**Q:** One r2SCAN calculation puts two Raman lines of bulk MoS₂ within about 2 cm⁻¹ and a third line too low by a third of its value. How can the same run be so good and so bad?

**A:** The third line is a different kind of motion. Whole layers slide over one another, held only by the weak forces across the van der Waals gap, whereas the other two modes strain Mo–S bonds. The measurements are from "Shear and Layer Breathing Modes in Multilayer MoS2" (2012, arXiv:1212.6796):

| quantity, as the paper describes it | measured | unit | conditions | method | source |
| --- | --- | --- | --- | --- | --- |
| Raman mode: E2g(2) interlayer shear mode | ≈32.7 | cm⁻¹ | – | Raman scattering, 532 nm; bulk crystal, SPI Supplies | this paper |
| Raman mode: E2g(1) in-plane mode | ≈384 | cm⁻¹ | – | Raman scattering, 532 nm; bulk crystal; same position in 6 layers | this paper |
| Raman mode: A1g out-of-plane mode | ≈409 | cm⁻¹ | – | Raman scattering, 532 nm; bulk crystal; same position in 6 layers | this paper |

**Q:** Could the measured shear line be at fault?

**A:** Not by 11 cm⁻¹. The paper cites an earlier bulk value of about 34 cm⁻¹, and its resolution is about 0.6 cm⁻¹. A silicon Brillouin line near 4.55 cm⁻¹ gives the right elastic constant, which supports the low-frequency scale. The bilayer's shear mode lies at 22.6 cm⁻¹, and the bulk-to-bilayer ratio of 1.447 is close to the √2 of a chain of rigid layers. That r2SCAN's bulk value falls near the measured bilayer is an accident.

**Q:** Why these two levels?

**A:** PBE+D3(BJ) adds a pairwise attraction to a gradient functional and should hold the layers together at modest cost. r2SCAN should describe the bonds within a layer well, usually at a higher price, but lacks long-range dispersion. Both were run with VASP 6.6.1, each in its own relaxed cell. Phonons with LDA, PBE and rev-vdW-DF2 were planned but did not finish in time.

| quantity | unit | measured | PBE+D3(BJ): value, miss | r2SCAN: value, miss |
| --- | --- | --- | --- | --- |
| E2g interlayer shear mode | cm⁻¹ | ≈32.7 | 35.9, +3.2 | 21.5, −11.2 |
| E2g in-plane mode | cm⁻¹ | ≈384 | 380.0, −4.0 | 381.8, −2.2 |
| A1g out-of-plane mode | cm⁻¹ | ≈409 | 410.3, +1.3 | 410.6, +1.6 |
| CPU time of the runs behind the values | min |  | 84 (Xeon 8259CL) | 180 (Xeon 6975P) |

The processors differ, so these times don't show which level is cheaper.

**Q:** Does r2SCAN fail for want of dispersion?

**A:** Theory and the cell both point that way. Its c axis relaxes to 12.96 Å, against 12.32 Å in a deposited structure. (The paper cites about 6.7 Å between layers, which doesn't fit that structure: half of c is roughly 6.2 Å.) Since force constants go as frequency squared, the restoring force is less than half the measured one. The silent breathing mode fails alike: 34.8 cm⁻¹, against about 56 cited for bulk.

PBE+D3(BJ) errs the other way, with c at 12.09 Å and the breathing mode at 62.6 cm⁻¹. Thermal and zero-point expansion, roughly 0.3 to 0.6 % across the layers by an estimate from memory, covers only part of its 1.9 % shortfall in c; the rest is probably overbinding. The paper states no temperature for its spectra, but warming would lower both computed shear modes, helping PBE+D3(BJ) and hurting r2SCAN. Phonons with c held at 12.32 Å would separate the error of the cell from that of the forces.

**Q:** What does the r2SCAN run look like?

**A:** It checks the relaxation of a cell already relaxed earlier, then displaces atoms by 0.015 Å both ways (`IBRION = 6`, `NFREE = 2`). One primitive cell suffices for zone-centre modes.

The input:

```
=== INCAR.step1 ===
  PREC = Accurate
  ENCUT = 600
  EDIFF = 1E-8
  ISMEAR = 0
  SIGMA = 0.03
  LREAL = False
  LASPH = True
  NELM = 80
  ALGO = Normal
  ISIF = 3
  LWAVE = False
  LCHARG = False
  METAGGA = R2SCAN
  LMIXTAU = True
  KPAR = 2
  IBRION = 2
  NSW = 40
  EDIFFG = -0.002
=== INCAR.step2 ===
  PREC = Accurate
  ENCUT = 600
  EDIFF = 1E-8
  ISMEAR = 0
  SIGMA = 0.03
  LREAL = False
  LASPH = True
  NELM = 80
  ALGO = Normal
  ISIF = 2
  LWAVE = False
  LCHARG = False
  METAGGA = R2SCAN
  LMIXTAU = True
  KPAR = 2
  IBRION = 6
  NFREE = 2
  POTIM = 0.015
  NSW = 1
=== KPOINTS ===
Automatic mesh
0
Gamma
  12 12 3
=== POSCAR at the start ===
MoS2
1.0
    3.1853172828      0.0000000000      0.0000000000
   -1.5926586414      2.7585656860      0.0000000000
    0.0000000000      0.0000000000     12.9642686655
  Mo              S
     2     4
Direct
     0.3333333332999970    0.6666666667000030    0.2500000000000000
     0.6666666667000030    0.3333333332999970    0.7500000000000000
     0.3333333332999970    0.6666666667000030    0.6302507160050510
     0.6666666667000030    0.3333333332999970    0.1302507160050510
     0.3333333332999970    0.6666666667000030    0.8697492839949490
     0.6666666667000030    0.3333333332999970    0.3697492839949490
=== PAW datasets ===
Mo_sv S (PBE set)
[the cell comes from an earlier relaxation]
```

Launched with:

```
cp INCAR.step1 INCAR
mpirun -np 2 vasp_std > vasp.out
cp CONTCAR POSCAR
cp INCAR.step2 INCAR
mpirun -np 2 vasp_std > vasp.out
```

What it prints ([...] marks what is left out):

```
--- OSZICAR ---
[last line of the first step]
   1 F= -.90083331E+02 E0= -.90083331E+02  d E =-.900833E+02
--- OUTCAR ---
 The point group associated with its full space group is D_6h.
 Subroutine INISYM returns: Found 24 space group operations
 Found     38 irreducible k-points:
[...]
   1 f  =   14.086029 THz    88.505133 2PiTHz  469.859367 cm-1    58.255111 meV
   2 f  =   14.032873 THz    88.171140 2PiTHz  468.086251 cm-1    58.035272 meV
   3 f  =   12.309793 THz    77.344713 2PiTHz  410.610509 cm-1    50.909192 meV
   4 f  =   12.245749 THz    76.942312 2PiTHz  408.474229 cm-1    50.644327 meV
   5 f  =   11.445411 THz    71.913638 2PiTHz  381.777817 cm-1    47.334395 meV
   6 f  =   11.445411 THz    71.913638 2PiTHz  381.777817 cm-1    47.334395 meV
   7 f  =   11.443230 THz    71.899937 2PiTHz  381.705079 cm-1    47.325377 meV
   8 f  =   11.443230 THz    71.899937 2PiTHz  381.705079 cm-1    47.325377 meV
   9 f  =    8.512706 THz    53.486912 2PiTHz  283.953321 cm-1    35.205709 meV
  10 f  =    8.512706 THz    53.486912 2PiTHz  283.953321 cm-1    35.205709 meV
  11 f  =    8.478921 THz    53.274634 2PiTHz  282.826374 cm-1    35.065985 meV
  12 f  =    8.478921 THz    53.274634 2PiTHz  282.826374 cm-1    35.065985 meV
  13 f  =    1.043807 THz     6.558431 2PiTHz   34.817644 cm-1     4.316836 meV
  14 f  =    0.645902 THz     4.058320 2PiTHz   21.544962 cm-1     2.671234 meV
  15 f  =    0.645902 THz     4.058320 2PiTHz   21.544962 cm-1     2.671234 meV
  16 f/i=    0.000053 THz     0.000331 2PiTHz    0.001757 cm-1     0.000218 meV
  17 f/i=    0.000053 THz     0.000331 2PiTHz    0.001757 cm-1     0.000218 meV
  18 f/i=    0.000332 THz     0.002084 2PiTHz    0.011063 cm-1     0.001372 meV
```

It took 1.5 h of wall time (3.1 h of CPU time) on 2 MPI ranks of Intel Xeon 6975P-C (Granite Rapids), shared host; peak memory 1.3 GiB.

`METAGGA = R2SCAN` sets the functional, and no line adds dispersion. The shear pair is modes 14 and 15. Modes 5 to 8 need care: two pairs lie within 0.1 cm⁻¹, and only the eigenvectors tell the Raman-active E2g from the infrared E1u. There is no linear-response run at this level, hence no dielectric constant, Born charges or LO modes, but the Raman modes of this centrosymmetric crystal need none.

Forces this weak are sensitive to mesh and cutoff. A denser mesh and a higher cutoff would size that error, though it is unlikely to soften both interlayer modes by more than a third.

**Q:** Then the A1g line, at least, is simply right?

**A:** Less simply than it looks. The paper puts A1g at 403 cm⁻¹ in one layer and about 409 in bulk, a rounded value it also gives for six layers (407 to 408 for bulk in cited work), and, following earlier work, attributes the rise to added restoring forces between layers, while saying that this still needs clarifying. A rough computed counterpart is the gap between A1g and its silent partner B2u, in which facing sulfur planes move together. It is 9.0 cm⁻¹ with PBE+D3(BJ) and only 2.1 with r2SCAN. The measured rise is about 6 cm⁻¹, or 4 to 5 with the cited bulk values, so both levels miss it, on opposite sides. r2SCAN seems to reach 410.6 through a stiffer layer that makes up for weak coupling, and PBE+D3(BJ) its 410.3 through a slightly softer layer and too much coupling.

For the in-plane mode, cited bulk work gives about 382 cm⁻¹ instead of 384. Anharmonic softening, perhaps 1 % and left out here, would lower both high modes and so widen the in-plane shortfall of both levels. With that and the spread in measured values, neither high mode ranks the two levels. The paper also sees a line near 463 cm⁻¹ in bulk and assigns it to A2u, normally an infrared mode. PBE+D3(BJ) gives 463.7 (466 for its LO partner) and r2SCAN 468.1, which fits the stiffer layer, though one rounded line is a thin basis for a ranking.

**Q:** What carries over to MoSe₂ or WS₂?

**A:** The division between the two kinds of mode should: good bond-stretching frequencies say little about sliding or breathing, and a relaxed c axis far from the measured one is a warning for both. The size of the errors need not carry over. In particular, the 3.2 cm⁻¹ excess of PBE+D3(BJ) belongs to this crystal and is no correction for another.
